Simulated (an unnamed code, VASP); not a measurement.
## Cross-check of Te (Tellurium) between VASP and the unnamed code

Aim: how closely do two programs agree when they are given the same cell, functional and k mesh? Of the first pair: The structure shown is the end of the unnamed-code relaxation below.

Program: the unnamed code. Level of theory: plane waves, with VASP 6.6.1 beside it; PBEsol. Results are calculated unless marked as measured.

### Step 1. The starting structure

Symmetry: P3_121, No. 152, trigonal system. The conventional cell has a = 4.339 Å, b = 4.339 Å, c = 5.899 Å, α = 90.00°, β = 90.00°, γ = 120.00°. Nearest to Te lie 2 Te at 2.90 Å.

### Step 2. The unnamed code: relaxation, PBEsol

The unnamed code runs on its PAW soft_1 files.

This run makes the geometry at which the two programs are then compared.

input.yaml

```yaml
crystal:
  lattice:
    - [4.3163383699, 0.0, 0.0]
    - [-2.1581691849, 3.7380586797, 0.0]
    - [0.0, 0.0, 5.8993739858]
  atoms:
    - { symbol: Te, position: [0.2837864627, 0.0, 0.3333333333] }
    - { symbol: Te, position: [0.0, 0.2837864627, 0.6666666667] }
    - { symbol: Te, position: [0.7162135373, 0.7162135373, 0.0] }
kpoints:
  mp_grid: { grid: [12, 12, 8] }
hamiltonian:
  xc: pbesol
  pseudopotentials: { kind: paw, paw: { folder: soft_1 }, xc_functional: pbe }
scf:
  occupations: { method: methfessel_paxton, width: 0.2 }
output:
  forces: true
  stress: true
  eigenvalues: true
relax:
  adjacent_minimum: "off"
  f_tol: 0.001
  max_steps: 60
  cell: { stress_tol: 0.01, fix: [c, angles] }
```

On the command line:

```console
> dft run input.yaml --threads 4 --pin off --max-ram 10240MiB --backend cpu --events-out ev --progress --plain --runs-dir out
```

Numbers of over 12 decimals in the logs are rounded to 6 here.

The program printed:

```text
Warning: crystal.symmetry: narrowed to the stabiliser of the fixed cell quantities (relax.cell.fix) — unitary ops 6 → 2. The narrowing is safe, since a smaller group never makes results wrong: the run goes on under it, on as many k-points as the starting group would need, or more. Excluded: 4 operations that would move a fixed cell quantity at a test strain (relax.cell.fix fixes c, alpha, beta, gamma). The cell can leave their symmetry as it relaxes.
Engine: dft, x86_64-unknown-linux-gnu
Pseudopotentials: kind: paw
Pseudopotential: Te, paw, valence charge 16, recommended cutoff 420 eV (normal), soft_1/Te.paw
Functional definition: PBEsol
  exchange = pbesol_x
  correlation = pbesol_c
Crystal: 3 atoms, lattice volume = 95.185 Å³
Basis set: ecut = 420 eV, 1873 PW (Γ), exchange–correlation on 60×60×80 points (8 copies of the dense FFT grid, shifted against one another)
Bands: 29, of which v1, the nominal top of the filled ones, is band 24 counted from 1 (23 counted from 0)
Symmetry: 2 space group operations
k-points: 320 of 1152 (time reversal used)
Non-local potential: Te, projectors of the file, l = 0: 2, l = 1: 2, l = 2: 2, l = 3: 1
PAW form: soft (Blöchl's): semilocal exchange-correlation on the pseudo side does not see the compensation charge
PAW frozen core: Te, regenerated for the run's functional, and the local potential with it (the file was generated under x = pbe(κ = 0.804, μ = 0.219515), c = pbe(β = 0.066725))
PAW one-centre angular grid: Te, 590 points (default); XC on 64 Gauss nodes
Initial density: superposition of atomic densities (chi_scale 0.1, normalization cell)
Initial wavefunctions: pseudopotential atomic-orbital guess
Functional: x = pbesol(κ = 0.804, μ = 0.123457), c = pbesol(β = 0.046)
SCF iter   1: F=—  HF=-20704.824522 eV  |F-HF|=—  |Δ(HF+E_count)|=         —  Δρ=1.44e-2  dr2=1.42e-1  ethr=3.10e-3  ⟨swp⟩=8.7  Hψ=45868  notcnv=0
preconditioner: auto → Kerker (q_TF=auto, 2.434 Å⁻¹)  [metal: Δε(μ)=0.101 eV  Ē_g=8.751 eV  σ=0.200 eV  W_gap=0.41  n_scr=22 (ndim 8)  ℏωp=16.1 eV  f_vac=0.002  D(μ)=-0.03/eV (n_scr^D=0)]
SCF iter   2: F=—  HF=-20704.807582 eV  |F-HF|=—  |Δ(HF+E_count)|=   1.69e-2  S|Δr|=    0.00e0  Δρ=8.92e-3  dr2=5.52e-2  ethr=2.96e-4  ⟨swp⟩=1.0  Hψ=11849  notcnv=0  defer=2
SCF iter   3: F=—  HF=-20704.798254 eV  |F-HF|=—  |Δ(HF+E_count)|=   9.33e-3  S|Δr|=    0.00e0  Δρ=8.23e-4  dr2=5.89e-4  ethr=1.15e-4  ⟨swp⟩=2.0  Hψ=13988  notcnv=0  defer=2
SCF iter   4: F=—  HF=-20704.798475 eV  |F-HF|=—  |Δ(HF+E_count)|=   2.21e-4  S|Δr|=    0.00e0  Δρ=3.08e-4  dr2=9.90e-5  ethr=1.23e-6  ⟨swp⟩=2.0  Hψ=16889  notcnv=0  defer=2
SCF iter   5: F=—  HF=-20704.798482 eV  |F-HF|=—  |Δ(HF+E_count)|=   7.33e-6  S|Δr|=    0.00e0  Δρ=1.39e-4  dr2=2.77e-5  ethr=2.06e-7  ⟨swp⟩=2.0  Hψ=16812  notcnv=0  defer=2
SCF iter   6: F=—  HF=-20704.798496 eV  |F-HF|=—  |Δ(HF+E_count)|=   1.33e-5  S|Δr|=    0.00e0  Δρ=4.35e-5  dr2=3.08e-6  ethr=5.78e-8  ⟨swp⟩=2.0  Hψ=11312  notcnv=0  defer=2
SCF iter   7: F=—  HF=-20704.798497 eV  |F-HF|=—  |Δ(HF+E_count)|=   1.12e-6  S|Δr|=    0.00e0  Δρ=1.17e-5  dr2=1.67e-7  ethr=6.41e-9  ⟨swp⟩=2.0  Hψ=12071  notcnv=0  defer=2
SCF iter   8: F=-20704.798497 eV  HF=-20704.798497 eV  |F-HF|=5.09e-10  |Δ(HF+E_count)|=   4.46e-8  S|Δr|=    0.00e0  Δρ=3.41e-6  dr2=7.50e-9  ethr=2.08e-10  ⟨swp⟩=9.2  Hψ=45398  notcnv=0
SCF 1 converged in 8 iterations: F = -20704.798497 eV  dr2 = 7.50e-9
  greatest PAW one-centre occupation: 0.998 electrons in one spin orbital (limit 2), on the Te atom at site 0 (counted from 0), in its partial waves of l = 2
relax step   1: F+E_penalty+E_count = -20704.79849685 eV  Δ(F+E_penalty+E_count) = +0.000e0 eV  max|allowed force component| = 4.538e-2 eV/Å  Δτ_max = 0.0000 Å  P = +0.715 GPa  Ω = 95.185 Å³  fix = [c, alpha, beta, gamma]  reactions: c +1.106 GPa; alpha -0.000, beta +0.000, gamma +0.000 GPa/rad  (8 SCF iters, dr2 threshold 1.00e-7 eV, accepted)
[...]
relax step   4: F+E_penalty+E_count = -20704.79975054 eV  Δ(F+E_penalty+E_count) = +3.121e-7 eV  max|allowed force component| = 2.157e-3 eV/Å  Δτ_max = 0.0004 Å  P = +0.167 GPa  Ω = 96.130 Å³  energy of the carried Pulay correction = -1.956e-4 eV  fix = [c, alpha, beta, gamma]  reactions: c +0.489 GPa; alpha +0.000, beta -0.000, gamma +0.000 GPa/rad  (4 SCF iters, dr2 threshold 5.84e-10 eV, accepted)
[...]
relax step   5: F+E_penalty+E_count = -20704.79974572 eV  Δ(F+E_penalty+E_count) = +4.822e-6 eV  max|allowed force component| = 7.319e-5 eV/Å  Δτ_max = 0.0008 Å  P = +0.162 GPa  Ω = 96.171 Å³  energy of the carried Pulay correction = -2.040e-4 eV  fix = [c, alpha, beta, gamma]  reactions: c +0.485 GPa; alpha +0.000, beta -0.000, gamma -0.000 GPa/rad  (5 SCF iters, dr2 threshold 2.91e-10 eV, accepted)
[...]
relax step   6: F+E_penalty+E_count = -20704.79995147 eV  Δ(F+E_penalty+E_count) = -2.057e-4 eV  max|allowed force component| = 1.128e-4 eV/Å  Δτ_max = 0.0000 Å  P = +0.161 GPa  Ω = 96.171 Å³  fix = [c, alpha, beta, gamma]  reactions: c +0.484 GPa; alpha +0.000, beta -0.000, gamma -0.000 GPa/rad  stress off target by 3.63e-4 GPa on what of the cell is left free  SCF on the basis re-selected at this cell (its energy is not comparable with the rows above)  (5 SCF iters)
basis re-selected at this cell: Δ(F+E_penalty+E_count) = -2.057e-4 eV, ΔP = -0.001 GPa vs the last step (what re-selecting the basis moved, of the pressure what is left beyond the Pulay correction that the steps carried, after the strain that the cell walked since its last selection, with what the two solves' SCF thresholds leave and, on support functions, any second-order correction that the steps lacked; it is no m [...]
SCF converged after 5 iterations
Stability not checked: this state was not tested for a lower state beside it, because cold or Methfessel-Paxton smearing, or corrected tetrahedra, fill the levels in a way that the test cannot read (fill_not_monotonic; see scf.lower_state_search)
Free energy (F): -20704.799951 eV
Harris-Foulkes:  -20704.799951 eV  (|F-HF|=3.64e-12)
Internal energy: -20704.804390 eV  (E = F + TS)
E sigma→0 (E₀):  -20704.801061 eV
Entropy (-TS):   0.004439 eV (1.480 meV/atom)
Fermi energy:    9.732908 eV
Step filling:    the computed levels leave a gap of 0.0645 eV = 0.3 smearing widths at the electron count; against every level under it full and every level over it empty, smearing changes F+E_penalty+E_count by +0.900 meV and its σ→0 estimate by -0.210 meV
--- Per-component energies (eV) ---
  E_band       = -766.157232
  E_kinetic    = 516.892235
  E_local      = -4734.169129  (includes V_loc(G=0)·N_el)
  E_nonlocal   = 200.729465
  E_hartree    = 2366.963695
  E_xc         = -366.057221
  E_vxc        = -307.328947  (∫ρ·V_xc dr)
  E_paw        = -13773.538528  (= ΣΔE_a)
  E_vpaw       = -1176.208426  (= ΣTr[D̂ρ^β])
  E_aug_tail   = 0.000253  (compensation charges beyond the density's cutoff)
  E_ewald      = -4916.749594
  E_core_change = 1.124434  (= ΣΔE_core)
  E_smearing   = 0.004439  (= −TS)
  E_closure    = 0.000000  (closes the sum)
  Σ components = -20704.799951   (vs F -20704.799951, Δ=0.00e0)
--- Forces (eV/Å), atoms counted from 1 ---
  atom   1  Te    -0.00011280     0.00000019    -0.00000021
  atom   2  Te     0.00005656    -0.00009760     0.00000021
  atom   3  Te     0.00005624     0.00009741     0.00000000
  max |Σ_I F_I| component: 6.66e-10 eV/Å
--- Stress (GPa, compression-positive) ---
        0.000363       0.000000       0.000000
        0.000000       0.000363      -0.000000
        0.000000      -0.000000       0.483625
  P = ⅓ Tr σ = 0.1615 GPa (1.615 kbar)
--- Band table (eV; the first three rows and the last of 320) ---
  k-point 0: bands = [... 20 lower, 6.8862, 7.7099, 7.7099, 8.3511, 10.5446, 10.5446, 11.1497, 14.3909, ... 1 higher]
  k-point 1: bands = [... 20 lower, 7.0053, 7.7715, 7.8673, 8.3768, 10.3943, 10.4297, 10.9734, 13.9607, ... 1 higher]
  k-point 2: bands = [... 20 lower, 6.9744, 7.9478, 8.1705, 8.4520, 10.0772, 10.1510, 10.5578, 13.5741, ... 1 higher]
  k-point 319: bands = [... 20 lower, 5.8496, 6.7431, 7.0225, 9.2906, 9.9914, 11.6055, 12.1909, 13.8051, ... 1 higher]
--- Relaxed structure (5 steps of the walk, 5 accepted, 1 SCFs on fresh bases) ---
  F+E_penalty+E_count = -20704.79995147 eV   max|allowed force component| = 1.128e-4 eV/Å   (the final SCF, on the basis selected at the relaxed cell)
  cell:  # Å, volume = 96.1710 Å³
    - [4.338642, -2.901664376031924e-11, 0]
    - [-2.169321, 3.757374, 0]
    - [0, 0, 5.8993739858]
  atoms:
    - { symbol: Te, position: [0.284299, -1.763136731562984e-8, 0.333333] }
    - { symbol: Te, position: [-1.7631367366099937e-8, 0.284299, 0.666667] }
    - { symbol: Te, position: [0.715701, 0.715701, 0.0] }
```

Wall time 3.7 min (4 threads of Intel Xeon at 2.50GHz (Skylake/Cascade Lake), shared host); peak memory 0.94 GiB.

### Step 3. VASP: single point, PBEsol, cell relaxed in part, pair 1

The same cell, functional, mesh and smearing now go to VASP, with its own data sets.

Lines of VASP's logs that name or quote its potential files are left out.

INCAR

```
SYSTEM = Te
PREC = Accurate
ENCUT = 500
EDIFF = 1E-06
NELM = 120
ISMEAR = 1
SIGMA = 0.2
LREAL = .FALSE.
ALGO = Normal
GGA = PS
NBANDS = 15
LORBIT = 11
LWAVE = .FALSE.
LCHARG = .FALSE.
ISIF = 2
LASPH = .TRUE.
GGA_COMPAT = .FALSE.
KPAR = 2
```

POSCAR

```
Te
1.0
    4.3386415693      0.0000000000      0.0000000000
   -2.1693207846      3.7573738170      0.0000000000
    0.0000000000      0.0000000000      5.8993739858
Te
3
Direct
    0.2842994090      0.9999999824      0.3333333401
    0.9999999824      0.2842994090      0.6666666599
    0.7157006087      0.7157006087      0.0000000000
```

KPOINTS

```
Automatic mesh
0
Gamma
12 12 8
0 0 0
```

PAW data sets: Te (PBE family, release 64).

On the command line:

```console
> mpirun -np 2 vasp_std
```

The program printed:

```text
[banner, memory and clock lines left out]
running    2 mpi-ranks, on    1 nodes
 distrk:  each k-point on    1 cores,    2 groups
 distr:  one band on    1 cores,    1 groups

 POSCAR found type information on POSCAR Te
 POSCAR found :  1 types and       3 ions
|                                                                             |
|               ----> ADVICE to this user running VASP <----                  |
|                                                                             |
|     You enforced a specific xc type in the INCAR file but a different       |
|     [... a line on the potential file left out ...]
|     I HOPE YOU KNOW WHAT YOU ARE DOING!                                     |
|                                                                             |

 LDA part: xc-table for (Slater+PW92), standard interpolation
 POSCAR, INCAR and KPOINTS ok, starting setup
 FFT: planning ... GRIDC
 FFT: planning ... GRID_SOFT
 FFT: planning ... GRID
 WAVECAR not read
 entering main loop
       N       E                     dE             d eps       ncg     rms          rms(c)
DAV:   1     0.708138066322E+02    0.70814E+02   -0.64347E+03  3930   0.935E+02
DAV:   2    -0.592612338928E+01   -0.76740E+02   -0.73156E+02  5260   0.139E+02
DAV:   3    -0.105228620595E+02   -0.45967E+01   -0.45735E+01  4714   0.386E+01
DAV:   4    -0.106009248383E+02   -0.78063E-01   -0.78045E-01  5507   0.591E+00
DAV:   5    -0.106021031479E+02   -0.11783E-02   -0.14822E-02  5102   0.729E-01    0.137E+01
DAV:   6    -0.105849461072E+02    0.17157E-01   -0.12110E-02  4868   0.667E-01    0.852E+00
DAV:   7    -0.105790759177E+02    0.58702E-02   -0.24962E-02  4595   0.945E-01    0.249E-01
DAV:   8    -0.105786870950E+02    0.38882E-03   -0.42502E-03  4455   0.374E-01    0.116E-01
DAV:   9    -0.105787010405E+02   -0.13946E-04   -0.11477E-04  5710   0.730E-02    0.811E-02
DAV:  10    -0.105787034246E+02   -0.23841E-05   -0.12134E-05  4918   0.227E-02    0.957E-03
DAV:  11    -0.105787015212E+02    0.19034E-05   -0.47048E-06  4819   0.132E-02    0.371E-03
DAV:  12    -0.105787016220E+02   -0.10078E-06   -0.39943E-07  2742   0.395E-03
   1 F= -.10578702E+02 E0= -.10580193E+02  d E =0.447525E-02
```

Parts of OUTCAR (step 3):

```text
ion  position               nearest neighbor table
   1  0.284  1.000  0.333-   3 2.90   2 2.90   2 3.35   2 3.35   3 3.35   3 3.35
   2  1.000  0.284  0.667-   3 2.90   1 2.90   1 3.35   1 3.35   3 3.35   3 3.35
   3  0.716  0.716  0.000-   1 2.90   2 2.90   1 3.35   2 3.35   2 3.35   1 3.35

  LATTYP: Found a hexagonal cell.
 ALAT       =     4.3386415693
 C/A-ratio  =     1.3597283600

 Subroutine GETGRP returns: Found  6 space group operations
 (whereof  2 operations were pure point group operations)

The static configuration has the point symmetry C_2 .
 The point group associated with its full space group is D_3 .

 Found    131 irreducible k-points:

   k-points           NKPTS =    131   k-points in BZ     NKDIM =    131   number of bands    NBANDS=     15

   dimension x,y,z NGX =    32 NGY =   32 NGZ =   48
   dimension x,y,z NGXF=    64 NGYF=   64 NGZF=   96

   ENCUT  =  500.0 eV  36.75 Ry    6.06 a.u.   7.91  7.91 10.76*2*pi/ulx,y,z

   NELECT =      18.0000    total number of electrons

 k-points in reciprocal lattice and weights: Automatic mesh
   0.00000000  0.00000000  0.00000000       0.001
   0.08333333  0.00000000  0.00000000       0.005
   0.16666667  0.00000000  0.00000000       0.005
   0.25000000  0.00000000  0.00000000       0.005
   0.33333333  0.00000000  0.00000000       0.005
   0.41666667  0.00000000  0.00000000       0.005
   0.50000000  0.00000000  0.00000000       0.003
   0.08333333  0.08333333  0.00000000       0.005
   0.16666667  0.08333333  0.00000000       0.010
[...]
0.33333333  0.25000000  0.50000000       0.010
   0.33333333  0.33333333  0.50000000       0.002

 average (electrostatic) potential at core
       1 -88.2583       2 -88.2583       3 -88.2583

 E-fermi :   6.7637

 k-point     1 :       0.0000    0.0000    0.0000
  band No.  band energies     occupation
    ...
      5       3.9233      2.00000
      6       3.9233      2.00000
      7       4.7390      2.00000
      8       4.7390      2.00000
      9       5.3854      2.00000
     10       7.5726     -0.00000
     11       7.5726     -0.00000
     12       8.1832     -0.00000
     13      11.3847      0.00000
     14      11.3847      0.00000
    ...

 k-point     2 :       0.0833    0.0000    0.0000
  band No.  band energies     occupation
    ...
      5       3.5298      2.00000
      6       3.6863      2.00000
      7       5.0267      2.00000
      8       5.2225      2.00000
      9       5.7262      2.00000
     10       7.2851     -0.00142
     11       7.5032     -0.00000
     12       8.0380     -0.00000
     13      11.1806      0.00000
     14      11.3388      0.00000
    ...

 k-point     3 :       0.1667    0.0000    0.0000
  band No.  band energies     occupation
    ...
      5       2.9875      2.00000
      6       3.3209      2.00000
      7       5.4160      2.00000
      8       5.5594      2.00000
      9       5.9038      2.00000
     10       7.2415     -0.00375
     11       7.3535     -0.00025
     12       7.8548     -0.00000
     13      10.5542     -0.00000
     14      11.4001      0.00000
    ...

  Total        0.0268340      0.0268340      0.3504689      0.0000000      0.0000000     -0.0000000
  in kB        0.4470458      0.4470458      5.8386969      0.0000000      0.0000000     -0.0000000
  external PRESSURE =       2.2442629 kB  Pullay stress =       0.0000000 kB

  energy-cutoff  :      500.00
  volume of cell :       96.17
      direct lattice vectors                 reciprocal lattice vectors
     4.338641569  0.000000000  0.000000000     0.230486890  0.133071668  0.000000000
    -2.169320785  3.757373817  0.000000000     0.000000000  0.266143335  0.000000000
     0.000000000  0.000000000  5.899373986     0.000000000  0.000000000  0.169509511

 POSITION                                       TOTAL-FORCE (eV/Angst)
 -----------------------------------------------------------------------------------
     -0.93585      3.75737      1.96646         0.016148      0.000000      0.000000
      3.72190      1.06822      3.93292        -0.008074      0.013984     -0.000000
      1.55258      2.68915      0.00000        -0.008074     -0.013984     -0.000000
 -----------------------------------------------------------------------------------
    total drift:                                0.000001      0.000049     -0.000000

  FREE ENERGIE OF THE ION-ELECTRON SYSTEM (eV)
  ---------------------------------------------------
  free  energy   TOTEN  =       -10.5787016220 eV

  energy  without entropy=      -10.5831768763  energy(sigma->0) =      -10.58019337

 total charge
# of ion       s       p       d       tot
------------------------------------------
    1        1.439   1.800   0.047   3.286
    2        1.439   1.800   0.047   3.286
    3        1.439   1.800   0.047   3.286
--------------------------------------------------
tot          4.317   5.399   0.141   9.857

[... 3 further parts left out ...]
```

The run ends at a pressure of 0.22 GPa, with forces up to 0.016 eV/Å.

### Step 4. Side by side

Known differences besides the potentials themselves: the data sets hold 48 valence electrons in the unnamed code (on its PAW soft_1 files) and 18 in VASP; the cutoff is 420 eV in the unnamed code and 500 eV in VASP; the unnamed code makes its cores anew for this functional, VASP keeps those of its PBE data sets; the unnamed code's pressure holds a Pulay correction, VASP's none. Total energies have different zeros and are not compared.

Compared:

| quantity | unnamed code | VASP | difference |
| --- | --- | --- | --- |
| pressure (GPa) | 0.16 | 0.22 | -0.06 |

The largest component of a force difference here is 16 meV/Å.

[end of part 1 of 2]

[Lines on the potential files, build, host, timing and source positions are cut from VASP's logs without a mark.]

[Logs are printed without paths, hosts, clocks, repeated set-up lines and the standing remarks that a program may print on its own settings, such as how far it seeks lower states.]

[Hosts, paths, dates, database ids (printed as entryN), source tags and the programs' standing remarks are cut or masked in the printed files.]

[VASP runs that did not converge can be left out without a line of their own.]
